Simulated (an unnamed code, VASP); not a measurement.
## SnS2 (Berndtite-2T) in two plane-wave programs

One calculation is typed for both programs; each brings its own data sets. How far apart do they land? The cell is taken from a series of runs on this material, whose earlier steps may have relaxed, scaled, displaced or heated it; both programs get it as it stands.

Calculated with the unnamed code; plane waves, with VASP 6.6.1 beside it; PBE.

## Step 1: Starting point

Symmetry: P-3m1, No. 164, trigonal system. Conventional cell: a = 3.639 Å, b = 3.639 Å, c = 5.868 Å, α = 90.00°, β = 90.00°, γ = 120.00°. Nearest to Sn lie 6 S at 2.56 Å. Nearest to S lie 3 Sn at 2.56 Å. Farther neighbours and most contacts between anions are not listed.

Coordinates:

```cif
data_structure
_symmetry_space_group_name_H-M 'P-3m1'
_symmetry_Int_Tables_number 164
_cell_length_a 3.6390
_cell_length_b 3.6390
_cell_length_c 5.8680
_cell_angle_alpha 90.000
_cell_angle_beta 90.000
_cell_angle_gamma 120.000
_cell_volume 67.30
loop_
_atom_site_label
_atom_site_type_symbol
_atom_site_symmetry_multiplicity
_atom_site_Wyckoff_symbol
_atom_site_fract_x
_atom_site_fract_y
_atom_site_fract_z
_atom_site_occupancy
Sn1 Sn 1 a 0.00000 0.00000 0.00000 1
S1 S 2 d 0.66667 0.33333 0.75000 1
```

## Step 2: VASP: single point, PBE, pair 1

A single point takes one fixed geometry, so differences don't come from the geometry; what else differs is listed under the comparison.

Lines of VASP's logs that name or quote its potential files are left out.

INCAR

```
SYSTEM = SnS2
PREC = Accurate
ENCUT = 400
EDIFF = 1E-06
NELM = 120
ISMEAR = -1
SIGMA = 0.02
LREAL = .FALSE.
ALGO = Normal
GGA = PE
NBANDS = 19
LORBIT = 11
LWAVE = .FALSE.
LCHARG = .FALSE.
ISIF = 2
LASPH = .TRUE.
GGA_COMPAT = .FALSE.
EFERMI = MIDGAP
KPAR = 2
```

POSCAR

```
SnS2
1.0
    3.6390000000      0.0000000000      0.0000000000
   -1.8195000000      3.1514664444      0.0000000000
    0.0000000000      0.0000000000      5.8680000000
Sn S
1 2
Direct
    0.0000000000      0.0000000000      0.0000000000
    0.6666666667      0.3333333333      0.7500000000
    0.3333333333      0.6666666667      0.2500000000
```

KPOINTS

```
Automatic mesh
0
Gamma
6 6 4
0 0 0
```

Potentials, in the order of the species: Sn_d and S (PBE family, release 64).

Started as:

```sh
mpirun -np 2 vasp_std
```

Numbers of over 12 decimals in the logs are rounded to 6 here.

Output:

```text
[banner, memory and clock lines left out]
running    2 mpi-ranks, on    1 nodes
 distrk:  each k-point on    1 cores,    2 groups
 distr:  one band on    1 cores,    1 groups

 POSCAR found type information on POSCAR SnS
 POSCAR found :  2 types and       3 ions
 LDA part: xc-table for (Slater+PW92), standard interpolation
 POSCAR, INCAR and KPOINTS ok, starting setup
 FFT: planning ... GRIDC
 FFT: planning ... GRID_SOFT
 FFT: planning ... GRID
 WAVECAR not read
 entering main loop
       N       E                     dE             d eps       ncg     rms          rms(c)
DAV:   1     0.191852674735E+03    0.19185E+03   -0.10966E+04   941   0.139E+03
DAV:   2     0.710186380604E+01   -0.18475E+03   -0.17899E+03   962   0.367E+02
DAV:   3    -0.130017960890E+02   -0.20104E+02   -0.19644E+02  1146   0.111E+02
DAV:   4    -0.136242108966E+02   -0.62241E+00   -0.62144E+00  1121   0.212E+01
DAV:   5    -0.136422214828E+02   -0.18011E-01   -0.18009E-01  1313   0.352E+00    0.891E+00
DAV:   6    -0.131602035472E+02    0.48202E+00   -0.10012E+00  1385   0.112E+01    0.642E+00
DAV:   7    -0.131338675050E+02    0.26336E-01   -0.30653E-01  1141   0.361E+00    0.206E+00
DAV:   8    -0.131329906696E+02    0.87684E-03   -0.29382E-02  1192   0.175E+00    0.665E-01
DAV:   9    -0.131333883660E+02   -0.39770E-03   -0.28759E-03  1090   0.407E-01    0.170E-01
DAV:  10    -0.131333764903E+02    0.11876E-04   -0.37020E-04  1178   0.142E-01    0.777E-02
DAV:  11    -0.131334290253E+02   -0.52535E-04   -0.76671E-05  1015   0.544E-02    0.205E-02
DAV:  12    -0.131334296716E+02   -0.64631E-06   -0.33639E-06  1164   0.132E-02
   1 F= -.13133430E+02 E0= -.13133430E+02  d E =-.571915E-17
```

Parts of OUTCAR (step 2):

```text
ion  position               nearest neighbor table
   1  0.000  0.000  0.000-   2 2.56   3 2.56   2 2.56   3 2.56   2 2.56   3 2.56
   2  0.667  0.333  0.750-   1 2.56   1 2.56   1 2.56
   3  0.333  0.667  0.250-   1 2.56   1 2.56   1 2.56

  LATTYP: Found a hexagonal cell.
 ALAT       =     3.6390000000
 C/A-ratio  =     1.6125309151

 Subroutine GETGRP returns: Found 12 space group operations
 (whereof 12 operations were pure point group operations)

The static configuration has the point symmetry D_3d.

 Found     24 irreducible k-points:

   k-points           NKPTS =     24   k-points in BZ     NKDIM =     24   number of bands    NBANDS=     19

   dimension x,y,z NGX =    24 NGY =   24 NGZ =   40
   dimension x,y,z NGXF=    48 NGYF=   48 NGZF=   80

   ENCUT  =  400.0 eV  29.40 Ry    5.42 a.u.   5.93  5.93  9.57*2*pi/ulx,y,z

   NELECT =      26.0000    total number of electrons

 k-points in reciprocal lattice and weights: Automatic mesh
   0.00000000  0.00000000  0.00000000       0.007
   0.16666667  0.00000000  0.00000000       0.042
   0.33333333  0.00000000  0.00000000       0.042
   0.50000000  0.00000000  0.00000000       0.021
   0.16666667  0.16666667  0.00000000       0.042
   0.33333333  0.16666667  0.00000000       0.083
   0.33333333  0.33333333  0.00000000       0.014
   0.00000000  0.00000000  0.25000000       0.014
   0.16666667  0.00000000  0.25000000       0.042
[...]
0.33333333  0.16666667  0.50000000       0.083
   0.33333333  0.33333333  0.50000000       0.014

 average (electrostatic) potential at core
       1-101.7085       2 -85.6663       3 -85.6663

 E-fermi :   5.5380

 k-point     1 :       0.0000    0.0000    0.0000
  band No.  band energies     occupation
    ...
      9       4.1554      2.00000
     10       4.1554      2.00000
     11       4.4340      2.00000
     12       4.4340      2.00000
     13       4.7972      2.00000
     14       6.8034      0.00000
     15       8.4682      0.00000
     16      10.2605      0.00000
     17      10.2605      0.00000
     18      13.7597      0.00000
    ...

 k-point     2 :       0.1667    0.0000    0.0000
  band No.  band energies     occupation
    ...
      9       2.2735      2.00000
     10       3.3847      2.00000
     11       3.4040      2.00000
     12       4.6735      2.00000
     13       4.7540      2.00000
     14       7.7322      0.00000
     15       9.3010      0.00000
     16      10.3324      0.00000
     17      10.7490      0.00000
     18      12.7068      0.00000
    ...

 k-point     3 :       0.3333    0.0000    0.0000
  band No.  band energies     occupation
    ...
      9       0.8161      2.00000
     10       2.0793      2.00000
     11       2.5548      2.00000
     12       4.3201      2.00000
     13       4.5899      2.00000
     14       6.9467      0.00000
     15       9.5294      0.00000
     16      11.0405      0.00000
     17      11.1393      0.00000
     18      12.0737      0.00000
    ...

  Total        1.8293160      1.8293160      1.6448705      0.0000000      0.0000000     -0.0000000
  in kB       43.5526388     43.5526388     39.1613320      0.0000000      0.0000000     -0.0000000
  external PRESSURE =      42.0888698 kB  Pullay stress =       0.0000000 kB

  energy-cutoff  :      400.00
  volume of cell :       67.30
      direct lattice vectors                 reciprocal lattice vectors
     3.639000000  0.000000000  0.000000000     0.274800769  0.158656298  0.000000000
    -1.819500000  3.151466444  0.000000000     0.000000000  0.317312596  0.000000000
     0.000000000  0.000000000  5.868000000     0.000000000  0.000000000  0.170415815

 POSITION                                       TOTAL-FORCE (eV/Angst)
 -----------------------------------------------------------------------------------
      0.00000      0.00000      0.00000         0.000000      0.000000      0.000000
      1.81950      1.05049      4.40100        -0.000000      0.000000     -0.237818
     -0.00000      2.10098      1.46700         0.000000     -0.000000      0.237818
 -----------------------------------------------------------------------------------
    total drift:                               -0.000000      0.000000      0.000000

  FREE ENERGIE OF THE ION-ELECTRON SYSTEM (eV)
  ---------------------------------------------------
  free  energy   TOTEN  =       -13.1334296716 eV

  energy  without entropy=      -13.1334296716  energy(sigma->0) =      -13.13342967

 total charge
# of ion       s       p       d       tot
------------------------------------------
    1        1.018   1.057  10.152  12.227
    2        1.365   2.345   0.000   3.711
    3        1.365   2.345   0.000   3.711
--------------------------------------------------
tot          3.749   5.747  10.152  19.649

[... 3 further parts left out ...]
```

The gap is read on the k-mesh alone, so it is an upper bound where the band edges lie off the mesh.

## Step 3: unnamed code: single point, PBE, pair 1

Unnamed-code runs on PAW files that the input asks for by source.

The same cell, functional, mesh and smearing now go to the unnamed code, which takes its cutoff from its data sets.

input.yaml

```yaml
crystal:
  lattice:
    - [3.639, 0.0, 0.0]
    - [-1.8195, 3.1514664444, 0.0]
    - [0.0, 0.0, 5.868]
  atoms:
    - { symbol: Sn, position: [0.0, 0.0, 0.0] }
    - { symbol: S, position: [0.6666666667, 0.3333333333, 0.75] }
    - { symbol: S, position: [0.3333333333, 0.6666666667, 0.25] }
kpoints:
  mp_grid: { grid: [6, 6, 4] }
scf:
  occupations: { method: fermi_dirac, width: 0.02 }
  n_extra_bands: 8
hamiltonian:
  xc: pbe
  pseudopotentials: { kind: paw, source: dft }
output:
  forces: true
  core_levels:
    shells: { Sn: ["3d"] }
    counted_from: conduction_bottom
    add_spin: false
```

Started as:

```sh
dft run input.yaml --threads 4 --pin off --max-ram 8192MiB --backend cpu --events-out ev --progress --plain --runs-dir out
```

Output:

```text
scf.n_extra_bands = 8 over 17 filled bands (N_el = 34.0): the run solves 25 bands
Engine: dft, aarch64-unknown-linux-gnu
Pseudopotentials: kind: paw
Pseudopotential: Sn, paw, valence charge 22, recommended cutoff 640 eV (normal), Sn.paw
Pseudopotential: S, paw, valence charge 6, recommended cutoff 510 eV (normal), S.paw
Functional definition: PBE
  parameter kappa = 0.804
  parameter beta = 0.066725
  exchange = pbe_x(kappa = kappa, mu = beta*pi^2/3)
  correlation = pbe_c(beta = beta)
Crystal: 3 atoms, lattice volume = 67.295 Å³
Basis set: ecut = 640 eV, 2503 PW (Γ), exchange–correlation on 72×72×120 points (8 copies of the dense FFT grid, shifted against one another)
Bands: 25, of which v1, the nominal top of the filled ones, is band 17 counted from 1 (16 counted from 0)
Symmetry: 12 space group operations
Space group: P-3m1 (ITA 164), of the structure as read, at distance tolerance 4.1e-5 Å
k-points: 24 of 144
Non-local potential: Sn, projectors of the file, l = 0: 3, l = 1: 3, l = 2: 3, l = 3: 2
Non-local potential: S, projectors of the file, l = 0: 2, l = 1: 2, l = 2: 2
PAW form: soft (Blöchl's): semilocal exchange-correlation on the pseudo side does not see the compensation charge
PAW one-centre angular grid: Sn, 590 points (default); XC on 64 Gauss nodes
PAW one-centre angular grid: S, 110 points (default); XC on 64 Gauss nodes
Initial density: superposition of atomic densities (chi_scale 0.1, normalization cell, long waves kept (reshape's long-wave potential 0.09 eV rms))
Initial wavefunctions: pseudopotential atomic-orbital guess
Functional: x = pbe(κ = 0.804, μ = 0.219515), c = pbe(β = 0.066725)
SCF iter   1: F=—  HF=-11530.621806 eV  |F-HF|=—  |Δ(HF+E_count)|=         —  Δρ=3.57e-2  dr2=1.01e0  ethr=3.10e-3  ⟨swp⟩=7.2  Hψ=3346  notcnv=0
preconditioner: auto → Resta (q_TF=auto, 2.435 Å⁻¹)  ε∞=2.5  [insulator: Δε(μ)=1.450 eV  Ē_g=18.660 eV  σ=0.020 eV  W_gap=1.00  n_scr=22 (ndim 8)  ℏωp=23.1 eV  f_vac=0.020  D(μ)=0.00/eV (n_scr^D=0)  ε∞_Penn≈2.5]
SCF iter   2: F=—  HF=-11530.383077 eV  |F-HF|=—  |Δ(HF+E_count)|=   2.39e-1  Δρ=1.73e-2  dr2=1.62e-1  ethr=2.98e-3  ⟨swp⟩=2.8  Hψ=945  notcnv=0  defer=72
SCF iter   3: F=—  HF=-11530.366447 eV  |F-HF|=—  |Δ(HF+E_count)|=   1.66e-2  Δρ=4.66e-3  dr2=9.48e-3  ethr=4.76e-4  ⟨swp⟩=2.4  Hψ=785  notcnv=0  defer=72
SCF iter   4: F=—  HF=-11530.369327 eV  |F-HF|=—  |Δ(HF+E_count)|=   2.88e-3  Δρ=1.02e-3  dr2=7.48e-4  ethr=2.79e-5  ⟨swp⟩=2.3  Hψ=830  notcnv=0  defer=72
SCF iter   5: F=—  HF=-11530.369738 eV  |F-HF|=—  |Δ(HF+E_count)|=   4.11e-4  Δρ=2.66e-4  dr2=4.31e-5  ethr=2.20e-6  ⟨swp⟩=2.1  Hψ=829  notcnv=0  defer=72
SCF iter   6: F=—  HF=-11530.369826 eV  |F-HF|=—  |Δ(HF+E_count)|=   8.84e-5  Δρ=7.61e-5  dr2=5.49e-6  ethr=1.27e-7  ⟨swp⟩=2.0  Hψ=802  notcnv=0  defer=72
SCF iter   7: F=—  HF=-11530.369827 eV  |F-HF|=—  |Δ(HF+E_count)|=   2.52e-7  Δρ=2.21e-5  dr2=3.93e-7  ethr=1.62e-8  ⟨swp⟩=3.0  Hψ=912  notcnv=0  defer=72
SCF iter   8: F=-11530.369827 eV  HF=-11530.369827 eV  |F-HF|=7.69e-9  |Δ(HF+E_count)|=   5.69e-7  Δρ=5.76e-6  dr2=5.04e-8  ethr=2.94e-10  ⟨swp⟩=13.0  Hψ=3527  notcnv=0
SCF 1 converged in 8 iterations: F = -11530.369827 eV  dr2 = 5.04e-8
  greatest PAW one-centre occupation: 1.000 electrons in one spin orbital (limit 2), on the Sn atom at site 0 (counted from 0), in its partial waves of l = 0
── core hole 1/1: 3d of Sn 0 ──
── 3d of Sn 0: 485.276 eV over the cell without the hole, in 9 iterations ──
SCF converged after 8 iterations
Free energy (F): -11530.369827 eV
Harris-Foulkes:  -11530.369827 eV  (|F-HF|=7.69e-9)
Internal energy: -11530.369827 eV  (E = F + TS)
E sigma→0 (E₀):  -11530.369827 eV
Fermi energy:    8.253116 eV
--- Per-component energies (eV) ---
  E_band       = -798.812816
  E_kinetic    = 1023.268600
  E_local      = -6747.574590  (includes V_loc(G=0)·N_el)
  E_nonlocal   = 368.418677
  E_hartree    = 2827.513344
  E_xc         = -374.615887
  E_vxc        = -455.817723  (∫ρ·V_xc dr)
  E_paw        = -5590.452598  (= ΣΔE_a)
  E_vpaw       = -642.125028  (= ΣTr[D̂ρ^β])
  E_aug_tail   = -0.000003  (compensation charges beyond the density's cutoff)
  E_ewald      = -3036.927371
  E_smearing   = -0.000000  (= −TS)
  E_closure    = -0.000000  (closes the sum)
  Σ components = -11530.369827   (vs F -11530.369827, Δ=0.00e0)
--- Forces (eV/Å), atoms counted from 1 ---
  atom   1  Sn     0.00000000     0.00000000     0.00000000
  atom   2  S     -0.00000000    -0.00000000    -0.24364397
  atom   3  S      0.00000000     0.00000000     0.24364397
  max |Σ_I F_I| component: 5.55e-17 eV/Å
--- Band table (eV; the first three rows and the last of 24) ---
  k-point 0: bands = [... 13 lower, 6.8744, 7.1536, 7.1536, 7.5332, 9.5070, 11.1804, 12.9700, 12.9700, ... 4 higher]
  k-point 1: bands = [... 13 lower, 6.8228, 6.8228, 7.2305, 7.2305, 10.1981, 11.2257, 12.8349, 12.8349, ... 4 higher]
  k-point 2: bands = [... 13 lower, 6.7860, 6.7860, 7.2932, 7.2932, 10.6643, 11.2638, 12.7082, 12.7082, ... 4 higher]
  k-point 23: bands = [... 13 lower, 3.4195, 3.9103, 7.1743, 7.1743, 10.6167, 12.8986, 12.8986, 14.6361, ... 4 higher]
--- Core levels from the conduction bottom, as differences alone (as output.core_levels.counted_from types it; a hole's nearest image at 3.6 Å) ---
  the holes have no spin, as output.core_levels.add_spin types it
  atom         alike  shell      binding/eV   shift/eV difference/eV images/eV   SCF
  Sn 0             1     3d               –     +0.000       485.276         –     9
  the dataset of Sn with a 3d hole: scattering error 0.003 eV; free atom: Dirac core, large and small components
  the two lines of Sn's 3d: 3d3/2 +5.041 eV and 3d5/2 -3.361 eV off its levels, 2 : 3 in strength
```

Wall time 3.8 s (4 threads of Arm Neoverse V2, shared host); peak memory 0.45 GiB.

## Step 4: Comparison

Known differences besides the potentials themselves: the data sets hold 34 valence electrons in the unnamed code (on PAW files that the input asks for by source) and 26 in VASP; the cutoff is 640 eV in the unnamed code and 400 eV in VASP. Total energies have different zeros and are not compared.

Compared:

```
              quantity  unnamed  VASP  difference
gap on the k mesh (eV)   1.468  1.482      -0.014
```

Forces (eV/Å; atoms numbered as in POSCAR):

```csv
atom,"unnamed code x, y, z","VASP x, y, z"
Sn1,"0.000, 0.000, 0.000","0.000, 0.000, 0.000"
S2,"0.000, 0.000, -0.244","0.000, 0.000, -0.238"
S3,"0.000, 0.000, 0.244","0.000, 0.000, 0.238"
```

The forces differ by 2.8 meV/Å r.m.s., which is 2.5 % of the r.m.s. force of 0.112 eV/Å (both taken over all components). A gap on the mesh is an upper bound, since the band edges may lie between its points.

## Step 5: unnamed code: single point, PBE, pair 2

With cell and atoms fixed, the geometry can't cause a difference; cores, projectors, grids and the points listed under the comparison can. This pair takes another cell of the material, with 9 atoms against 3 for the pair before.

The cell is taken from a series of runs on this material, whose earlier steps may have relaxed, scaled, displaced or heated it; both programs get it as it stands.

input.yaml

```yaml
crystal:
  lattice:
    - [5.4585, -3.1514664444, 0.0]
    - [5.4585, 3.1514664444, 0.0]
    - [-3.639, 0.0, 5.868]
  atoms:
    - { symbol: Sn, position: [0.0, 0.0, 0.0] }
    - { symbol: Sn, position: [0.3333333333, 0.3333333333, 0.0] }
    - { symbol: Sn, position: [0.6666666667, 0.6666666667, 0.0] }
    - { symbol: S, position: [0.25, 0.5833333333, 0.75] }
    - { symbol: S, position: [0.5833333334, 0.9166666667, 0.75] }
    - { symbol: S, position: [0.9166666667, 0.25, 0.75] }
    - { symbol: S, position: [0.75, 0.4166666667, 0.25] }
    - { symbol: S, position: [0.0833333333, 0.75, 0.25] }
    - { symbol: S, position: [0.4166666666, 0.0833333333, 0.25] }
kpoints:
  mp_grid: { grid: [6, 6, 6] }
scf:
  occupations: { method: fermi_dirac, width: 0.02 }
  n_extra_bands: 8
hamiltonian:
  xc: pbe
  pseudopotentials: { kind: paw, source: dft }
output:
  forces: true
  core_levels:
    shells: { Sn: ["3d"] }
    counted_from: conduction_bottom
    add_spin: true
```

Output:

```text
[...]
Crystal: 9 atoms, lattice volume = 201.886 Å³
Basis set: ecut = 640 eV, 7423 PW (Γ), exchange–correlation on 120×120×128 points (8 copies of the dense FFT grid, shifted against one another)
Bands: 59, of which v1, the nominal top of the filled ones, is band 51 counted from 1 (50 counted from 0)
Symmetry: 18 space group operations
[...]
k-points: 40 of 216
[...]
k-point 2: bands = [... 47 lower, 6.9091, 6.9091, 7.2606, 7.2606, 9.5744, 10.3282, 10.4436, 11.2455, ... 4 higher]
  k-point 39: bands = [... 47 lower, 6.9952, 7.2006, 7.2289, 7.2627, 9.3937, 9.4426, 9.7373, 12.2397, ... 4 higher]
[...]
the holes have spin, beside a run without
  atom         alike  shell      binding/eV   shift/eV difference/eV images/eV   SCF
  Sn 0             3     3d               –     +0.000       485.323         –     9
[...]
[key lines of the parts left out:]
SCF converged after 9 iterations
Free energy (F): -34591.127434 eV
Fermi energy:    8.245329 eV
```

Wall time 62 s (4 threads of Arm Neoverse V2, shared host); peak memory 1.8 GiB.

(Continued in part 2 of 2.)

[Lines on the potential files, build, host, timing and source positions are cut from VASP's logs without a mark.]

[Logs are printed without paths, hosts, clocks, repeated set-up lines and the standing remarks that a program may print on its own settings, such as how far it seeks lower states.]

[Hosts, paths, dates, database ids (printed as entryN), source tags and the programs' standing remarks are cut or masked in the printed files.]

[VASP runs that did not converge can be left out without a line of their own.]
